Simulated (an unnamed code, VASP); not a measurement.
# Te in two plane-wave programs

Aim: how closely do two programs agree when they are given the same cell, functional and k mesh? The cell is taken from a series of VASP runs on this material, whose earlier steps may have relaxed, scaled or displaced it; both programs get it as it stands. Other levels of theory on this material are compared in a session of their own.

Calculated with the unnamed code; plane waves, with VASP 6.6.1 beside it; band structure at PBE and band structure at LDA, spin-orbit coupling.

## Step 1: The structure

It takes space group P3_121 (No. 152, trigonal). Conventional cell: a = 4.457 Å, b = 4.457 Å, c = 5.929 Å, α = 90.00°, β = 90.00°, γ = 120.00°. Nearest to Te lie 2 Te at 2.84 Å.

## Step 2: unnamed code: band structure, PBE

The unnamed code runs on its default PAW (the set named soft_2) files.

Levels along a path test the potential and the projectors away from the mesh points.

input.yaml reads:

```yaml
crystal:
  lattice:
    - [4.4572, 0.0, 0.0]
    - [-2.2286, 3.8600484297, 0.0]
    - [0.0, 0.0, 5.929]
  atoms:
    - { symbol: Te, position: [0.7367, 0.7367, 0.0] }
    - { symbol: Te, position: [0.0, 0.2633, 0.6666666667] }
    - { symbol: Te, position: [0.2633, 0.0, 0.3333333333] }
hamiltonian:
  xc: pbe
  pseudopotentials: { kind: paw }
kpoints:
  mp_grid: { grid: [6, 6, 4] }
  band_path:
    path:
      - [0.0, 0.0, 0.0]
      - [0.16667, 0.0, 0.0]
      - [0.33333, 0.0, 0.0]
      - [0.5, 0.0, 0.0]
      - [0.46296, 0.07407, 0.0]
      - [0.40741, 0.18519, 0.0]
      - [0.35185, 0.2963, 0.0]
      - [0.2963, 0.2963, 0.0]
      - [0.18519, 0.18519, 0.0]
      - [0.07407, 0.07407, 0.0]
      - [0.0, 0.0, 0.0]
      - [0.0, 0.0, 0.16667]
      - [0.0, 0.0, 0.33333]
      - [0.0, 0.0, 0.5]
      - [0.11111, 0.0, 0.5]
      - [0.33333, 0.0, 0.5]
      - [0.5, 0.0, 0.5]
      - [0.46296, 0.07407, 0.5]
      - [0.40741, 0.18519, 0.5]
      - [0.35185, 0.2963, 0.5]
      - [0.33333, 0.33333, 0.5]
      - [0.2963, 0.2963, 0.5]
      - [0.18519, 0.18519, 0.5]
      - [0.07407, 0.07407, 0.5]
      - [0.5, 0.0, 0.5]
      - [0.5, 0.0, 0.33333]
      - [0.5, 0.0, 0.16667]
      - [0.5, 0.0, 0.0]
      - [0.33333, 0.33333, 0.11111]
      - [0.33333, 0.33333, 0.27778]
      - [0.33333, 0.33333, 0.5]
    npoints: 1
scf:
  occupations: { method: gaussian, width: 0.03 }
  n_extra_bands: 7
output:
  forces: true
  stress: true
  eigenvalues: true
```

Launch:

```sh
> dft run input.yaml --threads 2 --pin off --max-ram 4608MiB --backend cpu --events-out ev --progress --plain --runs-dir out
```

Numbers of over 12 decimals in the logs are rounded to 6 here.

What it wrote:

```text
scf.n_extra_bands = 7 over 24 filled bands (N_el = 48.0): the run solves 31 bands
Engine: dft, aarch64-unknown-linux-gnu
Pseudopotentials: kind: paw
Pseudopotential: Te, paw, valence charge 16, recommended cutoff 420 eV (normal), Te.paw
Functional definition: PBE
  parameter kappa = 0.804
  parameter beta = 0.066725
  exchange = pbe_x(kappa = kappa, mu = beta*pi^2/3)
  correlation = pbe_c(beta = beta)
Crystal: 3 atoms, lattice volume = 102.008 Å³
Basis set: ecut = 420 eV, 2017 PW (Γ), exchange–correlation on 60×60×80 points (8 copies of the dense FFT grid, shifted against one another)
Bands: 31, of which v1, the nominal top of the filled ones, is band 24 counted from 1 (23 counted from 0)
Symmetry: 6 space group operations
Space group: P3121 (ITA 152), of the structure as read, at distance tolerance 4.7e-5 Å
k-points: 24 of 144 (time reversal used)
Non-local potential: Te, projectors of the file, l = 0: 2, l = 1: 2, l = 2: 2, l = 3: 2
PAW form: soft (Blöchl's): semilocal exchange-correlation on the pseudo side does not see the compensation charge
PAW one-centre angular grid: Te, 590 points (default); XC on 64 Gauss nodes
Initial density: superposition of atomic densities (neutral atoms: chi_scale 0, normalization atom), corrected by the library's trained network
Initial wavefunctions: pseudopotential atomic-orbital guess
Functional: x = pbe(κ = 0.804, μ = 0.219515), c = pbe(β = 0.066725)
SCF iter   1: F=—  HF=-20939.841337 eV  |F-HF|=—  |Δ(HF+E_count)|=         —  Δρ=1.23e-3  dr2=1.06e-3  ethr=1.77e-3  ⟨swp⟩=8.5  Hψ=3681  notcnv=0  defer=5
preconditioner: auto → Resta (q_TF=auto, 2.406 Å⁻¹)  ε∞=3.5  [insulator: Δε(μ)=0.186 eV  Ē_g=9.881 eV  σ=0.030 eV  W_gap=1.00  n_scr=22 (ndim 8)  ℏωp=15.6 eV  f_vac=0.028  D(μ)=0.00/eV (n_scr^D=0)  ε∞_Penn≈3.5]
SCF iter   2: F=—  HF=-20939.840507 eV  |F-HF|=—  |Δ(HF+E_count)|=   8.30e-4  Δρ=7.09e-4  dr2=3.21e-4  ethr=2.20e-6  ⟨swp⟩=2.8  Hψ=1621  notcnv=0  defer=36
SCF iter   3: F=—  HF=-20939.840802 eV  |F-HF|=—  |Δ(HF+E_count)|=   2.95e-4  Δρ=3.82e-4  dr2=9.82e-5  ethr=6.69e-7  ⟨swp⟩=3.0  Hψ=1264  notcnv=0  defer=36
SCF iter   4: F=—  HF=-20939.840985 eV  |F-HF|=—  |Δ(HF+E_count)|=   1.83e-4  Δρ=5.80e-5  dr2=3.26e-6  ethr=2.05e-7  ⟨swp⟩=2.0  Hψ=906  notcnv=0  defer=36
SCF iter   5: F=—  HF=-20939.840988 eV  |F-HF|=—  |Δ(HF+E_count)|=   2.54e-6  Δρ=2.71e-5  dr2=7.32e-7  ethr=6.80e-9  ⟨swp⟩=3.0  Hψ=1275  notcnv=0  defer=36
SCF iter   6: F=-20939.840988 eV  HF=-20939.840988 eV  |F-HF|=1.74e-9  |Δ(HF+E_count)|=   2.02e-8  Δρ=4.92e-6  dr2=3.28e-8  ethr=2.08e-10  ⟨swp⟩=8.6  Hψ=3770  notcnv=0
SCF 1 converged in 6 iterations: F = -20939.840988 eV  dr2 = 3.28e-8
  greatest PAW one-centre occupation: 0.998 electrons in one spin orbital (limit 2), on the Te atom at site 2 (counted from 0), in its partial waves of l = 2
NSCF: frozen V_eff on 31 k-points
SCF converged after 6 iterations
Free energy (F): -20939.840988 eV
Harris-Foulkes:  -20939.840988 eV  (|F-HF|=1.74e-9)
Internal energy: -20939.840988 eV  (E = F + TS)
E sigma→0 (E₀):  -20939.840988 eV
Entropy (-TS):   -0.000000 eV (-0.000 meV/atom)
Fermi energy:    8.809478 eV
--- Per-component energies (eV) ---
  E_band       = -799.672115
  E_kinetic    = 540.626277
  E_local      = -3848.702315  (includes V_loc(G=0)·N_el)
  E_nonlocal   = -931.184636
  E_hartree    = 2444.744549
  E_xc         = -372.440315
  E_vxc        = -311.671850  (∫ρ·V_xc dr)
  E_paw        = -13985.984183  (= ΣΔE_a)
  E_vpaw       = -1138.230373  (= ΣTr[D̂ρ^β])
  E_aug_tail   = -0.000533  (compensation charges beyond the density's cutoff)
  E_ewald      = -4786.899832
  E_smearing   = -0.000000  (= −TS)
  E_closure    = 0.000000  (closes the sum)
  Σ components = -20939.840988   (vs F -20939.840988, Δ=0.00e0)
--- Forces (eV/Å), atoms counted from 1 ---
  atom   1  Te    -0.15054232    -0.26074695    -0.00000000
  atom   2  Te    -0.15054232     0.26074695    -0.00000000
  atom   3  Te     0.30108465    -0.00000000     0.00000000
  max |Σ_I F_I| component: 5.55e-17 eV/Å
--- Stress (GPa, compression-positive) ---
        1.843441       0.000000      -0.000000
        0.000000       1.843441      -0.000000
       -0.000000       0.000000       2.335249
  P = ⅓ Tr σ = 2.0074 GPa (20.074 kbar)
--- Band table (eV; the first three rows and the last of 24) ---
  k-point 0: bands = [... 20 lower, 5.9286, 7.0773, 7.0773, 7.9801, 9.7682, 9.7682, 10.3936, 13.7072, ... 3 higher]
  k-point 1: bands = [... 20 lower, 6.2162, 7.2448, 7.2588, 7.9175, 9.4674, 9.4892, 9.8954, 13.1669, ... 3 higher]
  k-point 2: bands = [... 20 lower, 6.0649, 7.3905, 7.6739, 7.6739, 9.2716, 9.3307, 9.3307, 12.7812, ... 3 higher]
  k-point 23: bands = [... 20 lower, 3.7483, 7.6823, 8.7163, 8.7163, 8.8995, 10.1765, 10.1765, 14.6259, ... 3 higher]
```

It took 11 s on 2 threads of Arm Neoverse N1, shared host; peak memory 0.32 GiB.

Reading the cycles: dr2 is the Hartree energy of the density residual (eV), the measure of convergence; HF is the Harris–Foulkes estimate of the energy, which meets the free energy F at convergence.

## Step 3: VASP: band structure, PBE

The same cell, functional, mesh and smearing now go to VASP, with its own data sets and cutoff.

Lines of VASP's logs that name or quote its potential files are left out.

INCAR reads:

```
SYSTEM = Te
PREC = Accurate
ENCUT = 350
EDIFF = 1E-06
NELM = 100
ISMEAR = 0
SIGMA = 0.03
LREAL = .FALSE.
ALGO = Normal
GGA = PE
NBANDS = 22
LORBIT = 11
LWAVE = .FALSE.
LCHARG = .FALSE.
KPAR = 4
LASPH = .TRUE.
```

POSCAR reads:

```
Te
1.0
    4.4572000000      0.0000000000      0.0000000000
   -2.2286000000      3.8600484297      0.0000000000
    0.0000000000      0.0000000000      5.9290000000
Te
3
Direct
    0.7367000000      0.7367000000      0.0000000000
    0.0000000000      0.2633000000      0.6666666667
    0.2633000000      0.0000000000      0.3333333333
```

KPOINTS reads:

```
Automatic mesh
0
Gamma
6 6 4
0 0 0
```

KPOINTS_OPT reads:

```
Line mode
10
Line-mode
Reciprocal
  0.00000000   0.00000000   0.00000000 GAMMA
  0.50000000   0.00000000   0.00000000 M

  0.50000000   0.00000000   0.00000000 M
  0.33333333   0.33333333   0.00000000 K

  0.33333333   0.33333333   0.00000000 K
  0.00000000   0.00000000   0.00000000 GAMMA

  0.00000000   0.00000000   0.00000000 GAMMA
  0.00000000   0.00000000   0.50000000 A

  0.00000000   0.00000000   0.50000000 A
  0.50000000   0.00000000   0.50000000 L

  0.50000000   0.00000000   0.50000000 L
  0.33333333   0.33333333   0.50000000 H

  0.33333333   0.33333333   0.50000000 H
  0.00000000   0.00000000   0.50000000 A

  0.50000000   0.00000000   0.50000000 L
  0.50000000   0.00000000   0.00000000 M

  0.33333333   0.33333333   0.00000000 K
  0.33333333   0.33333333   0.50000000 H
```

PAW data sets: Te (PBE family, release 64).

Launch:

```sh
> mpirun -np 4 vasp_std
```

What it wrote:

```text
[banner, memory and clock lines left out]
running    4 mpi-ranks, on    1 nodes
 distrk:  each k-point on    1 cores,    4 groups
 distr:  one band on    1 cores,    1 groups

 POSCAR found type information on POSCAR Te
 POSCAR found :  1 types and       3 ions
 LDA part: xc-table for (Slater+PW92), standard interpolation
 POSCAR, INCAR and KPOINTS ok, starting setup
 FFT: planning ... GRIDC
 FFT: planning ... GRID_SOFT
 FFT: planning ... GRID
 WAVECAR not read
 entering main loop
       N       E                     dE             d eps       ncg     rms          rms(c)
DAV:   1     0.557360511832E+02    0.55736E+02   -0.47662E+03  1056   0.468E+02
DAV:   2    -0.574748826003E+01   -0.61484E+02   -0.58124E+02  1380   0.989E+01
DAV:   3    -0.935102340048E+01   -0.36035E+01   -0.35748E+01  1310   0.243E+01
DAV:   4    -0.941714109797E+01   -0.66118E-01   -0.66110E-01  1370   0.387E+00
DAV:   5    -0.941779158921E+01   -0.65049E-03   -0.65049E-03  1336   0.329E-01    0.124E+01
DAV:   6    -0.940017794983E+01    0.17614E-01   -0.13655E-02  1242   0.580E-01    0.783E+00
DAV:   7    -0.939750136581E+01    0.26766E-02   -0.34252E-02  1302   0.878E-01    0.269E-01
DAV:   8    -0.939681702904E+01    0.68434E-03   -0.59921E-03  1218   0.341E-01    0.171E-01
DAV:   9    -0.939684165121E+01   -0.24622E-04   -0.17238E-04  1334   0.626E-02    0.107E-01
DAV:  10    -0.939688033047E+01   -0.38679E-04   -0.38268E-05  1206   0.297E-02    0.154E-02
DAV:  11    -0.939687754802E+01    0.27825E-05   -0.66570E-06  1312   0.128E-02    0.886E-03
DAV:  12    -0.939687780760E+01   -0.25958E-06   -0.70650E-07   800   0.394E-03
   1 F= -.93968778E+01 E0= -.93968775E+01  d E =-.570859E-06
 Start KPOINTS_OPT (optional k-point list driver)
k-point batch [1-24\90]
       N       E                     dE             ncg
DAV:   1     0.161511636479E+04   -0.61056E+04     1056
DAV:   2     0.156649643315E+03   -0.14585E+04     1384
DAV:   3     0.729533868333E+02   -0.83696E+02     1322
DAV:   4     0.713372165051E+02   -0.16162E+01     1444
DAV:   5     0.713188782096E+02   -0.18338E-01     1394
DAV:   6     0.713181859656E+02   -0.69224E-03     1494
DAV:   7     0.713181840894E+02   -0.18762E-05     1280
DAV:   8     0.713181840457E+02   -0.43729E-07      932
[...]
k-point batch [73-90\90]
       N       E                     dE             ncg
DAV:   1     0.285895134314E+04   -0.68027E+04      792
DAV:   2     0.180628002112E+04   -0.10527E+04     1050
DAV:   3     0.175035253880E+04   -0.55927E+02     1012
DAV:   4     0.174926062964E+04   -0.10919E+01     1084
DAV:   5     0.174925212063E+04   -0.85090E-02     1068
DAV:   6     0.174925178658E+04   -0.33404E-03     1106
DAV:   7     0.174925178565E+04   -0.93276E-06      956
```

Parts of OUTCAR (step 3):

```text
ion  position               nearest neighbor table
   1  0.737  0.737  0.000-   2 2.84   3 2.84   3 3.49   2 3.49   2 3.49   3 3.49
   2  0.000  0.263  0.667-   1 2.84   3 2.84   1 3.49   1 3.49   3 3.49   3 3.49
   3  0.263  0.000  0.333-   1 2.84   2 2.84   1 3.49   1 3.49   2 3.49   2 3.49

  LATTYP: Found a hexagonal cell.
 ALAT       =     4.4572000000
 C/A-ratio  =     1.3302073050

 Subroutine GETGRP returns: Found  6 space group operations
 (whereof  2 operations were pure point group operations)

The static configuration has the point symmetry C_2 .
 The point group associated with its full space group is D_3 .

 Found     24 irreducible k-points:

   k-points           NKPTS =     24   k-points in BZ     NKDIM =     24   number of bands    NBANDS=     22

   dimension x,y,z NGX =    28 NGY =   28 NGZ =   36
   dimension x,y,z NGXF=    56 NGYF=   56 NGZF=   72

   ENCUT  =  350.0 eV  25.72 Ry    5.07 a.u.   6.80  6.80  9.04*2*pi/ulx,y,z

   NELECT =      18.0000    total number of electrons

 k-points in reciprocal lattice and weights: Automatic mesh
   0.00000000  0.00000000  0.00000000       0.007
   0.16666667  0.00000000  0.00000000       0.042
   0.33333333  0.00000000  0.00000000       0.042
   0.50000000  0.00000000  0.00000000       0.021
   0.16666667  0.16666667  0.00000000       0.042
   0.33333333  0.16666667  0.00000000       0.083
   0.33333333  0.33333333  0.00000000       0.014
   0.00000000  0.00000000  0.25000000       0.014
   0.16666667  0.00000000  0.25000000       0.042
[...]
0.33333333  0.16666667  0.50000000       0.083
   0.33333333  0.33333333  0.50000000       0.014

 average (electrostatic) potential at core
       1 -89.0359       2 -89.0359       3 -89.0359

 E-fermi :   5.9918

 k-point     1 :       0.0000    0.0000    0.0000
  band No.  band energies     occupation
    ...
      5       3.1247      2.00000
      6       3.1247      2.00000
      7       4.2625      2.00000
      8       4.2625      2.00000
      9       5.1714      2.00000
     10       6.9490      0.00000
     11       6.9490      0.00000
     12       7.5859      0.00000
     13      10.8560      0.00000
     14      10.8560      0.00000
    ...

 k-point     2 :       0.1667    0.0000    0.0000
  band No.  band energies     occupation
    ...
      5       2.4333      2.00000
      6       2.8154      2.00000
      7       4.6427      2.00000
      8       4.9964      2.00000
      9       5.1403      2.00000
     10       6.7882      0.00000
     11       6.8894      0.00000
     12       7.4830      0.00000
     13      10.3255      0.00000
     14      10.8819      0.00000
    ...

 k-point     3 :       0.3333    0.0000    0.0000
  band No.  band energies     occupation
    ...
      5       1.7153      2.00000
      6       2.3532      2.00000
      7       3.5575      2.00000
      8       4.8785      2.00000
      9       5.0892      2.00000
     10       6.8506      0.00000
     11       7.0245      0.00000
     12       8.7384      0.00000
     13       9.3299      0.00000
     14      11.8392      0.00000
    ...

  Total        1.1710958      1.1710958      1.5039871      0.0000000      0.0000000      0.0000000
  in kB       18.3935975     18.3935975     23.6220929      0.0000000      0.0000000      0.0000000
  external PRESSURE =      20.1364293 kB  Pullay stress =       0.0000000 kB

  energy-cutoff  :      350.00
  volume of cell :      102.01
      direct lattice vectors                 reciprocal lattice vectors
     4.457200000  0.000000000  0.000000000     0.224356098  0.129532054  0.000000000
    -2.228600000  3.860048430  0.000000000     0.000000000  0.259064107  0.000000000
     0.000000000  0.000000000  5.929000000     0.000000000  0.000000000  0.168662506

 POSITION                                       TOTAL-FORCE (eV/Angst)
 -----------------------------------------------------------------------------------
      1.64181      2.84370      0.00000        -0.157978     -0.273626      0.000000
     -0.58679      1.01635      3.95267        -0.157978      0.273626      0.000000
      1.17358      0.00000      1.97633         0.315956     -0.000000      0.000000
 -----------------------------------------------------------------------------------
    total drift:                               -0.000000     -0.000000      0.000000

  FREE ENERGIE OF THE ION-ELECTRON SYSTEM (eV)
  ---------------------------------------------------
  free  energy   TOTEN  =        -9.3968778076 eV

  energy  without entropy=       -9.3968772367  energy(sigma->0) =       -9.39687752

 total charge
# of ion       s       p       d       tot
------------------------------------------
    1        1.432   1.826   0.044   3.302
    2        1.432   1.826   0.044   3.302
    3        1.432   1.826   0.044   3.302
--------------------------------------------------
tot          4.297   5.477   0.132   9.906

[... 3 further parts left out ...]
```

The run ends at a pressure of 2.01 GPa, with forces up to 0.32 eV/Å.

## Step 4: Differences

Known differences besides the potentials themselves: the data sets hold 48 valence electrons in the unnamed code (default PAW (the set named soft_2) files) and 18 in VASP; the cutoff is 420 eV in the unnamed code and 350 eV in VASP. Total energies have different zeros and are not compared.

Both answers:

```
                     quantity  unnamed  VASP  difference
               pressure (GPa)    2.01   2.01       -0.01
gap over the path points (eV)   0.167  0.142      +0.024
```

Forces (eV/Å; atoms numbered as in POSCAR):

```
atom        unnamed x, y, z           VASP x, y, z
 Te1  -0.151, -0.261, 0.000  -0.158, -0.274, 0.000
 Te2   -0.151, 0.261, 0.000   -0.158, 0.274, 0.000
 Te3    0.301, 0.000, 0.000    0.316, 0.000, 0.000
```

Levels at points of the path, from each program's valence-band top (eV; 4 filled, then empty):

```
k (reciprocal lattice)                                 unnamed                                    VASP
     0.000 0.000 0.000  -2.80 -1.66 -1.66 -0.75 1.04 1.04 1.66  -2.80 -1.67 -1.67 -0.76 1.02 1.02 1.66
     0.167 0.000 0.000  -3.11 -1.28 -0.93 -0.78 0.87 0.97 1.55  -3.11 -1.28 -0.93 -0.79 0.86 0.96 1.56
     0.333 0.000 0.000  -3.57 -2.36 -1.04 -0.83 0.93 1.10 2.81  -3.57 -2.37 -1.05 -0.84 0.92 1.10 2.81
     0.500 0.000 0.000  -3.54 -3.47 -1.12 -0.85 0.93 1.03 3.04  -3.54 -3.48 -1.13 -0.86 0.92 1.03 3.02
     0.463 0.074 0.000  -3.51 -3.45 -1.33 -1.15 1.14 1.36 3.22  -3.51 -3.45 -1.34 -1.16 1.14 1.35 3.20
     0.407 0.185 0.000  -3.36 -3.31 -2.07 -1.99 1.94 2.32 3.51  -3.36 -3.31 -2.07 -2.00 1.93 2.31 3.51
     0.352 0.296 0.000  -3.10 -3.10 -2.78 -2.58 2.73 2.92 3.23  -3.11 -3.10 -2.78 -2.59 2.72 2.92 3.23
     0.296 0.296 0.000  -3.23 -2.94 -2.68 -2.50 2.61 2.91 3.14  -3.24 -2.95 -2.68 -2.50 2.60 2.90 3.14
     0.185 0.185 0.000  -3.09 -1.98 -1.58 -1.58 1.72 1.84 2.14  -3.09 -1.99 -1.59 -1.59 1.70 1.83 2.14
     0.074 0.074 0.000  -2.85 -1.52 -0.94 -0.64 0.74 1.00 1.58  -2.85 -1.53 -0.95 -0.65 0.73 0.99 1.58
```

The forces differ by 8.6 meV/Å r.m.s., which is 4.7 % of the r.m.s. force of 0.18 eV/Å (both taken over all components). Among the levels compared at these points, filled levels agree within 16 meV and empty ones within 24 meV. The unnamed code's pressure holds a Pulay correction of 0.03 GPa; VASP's holds none.

[end of part 1 of 2]

[Lines on the potential files, build, host, timing and source positions are cut from VASP's logs without a mark.]

[Logs are printed without paths, hosts, clocks, repeated set-up lines and the standing remarks that a program may print on its own settings, such as how far it seeks lower states.]

[Hosts, paths, dates, database ids (printed as entryN), source tags and the programs' standing remarks are cut or masked in the printed files.]
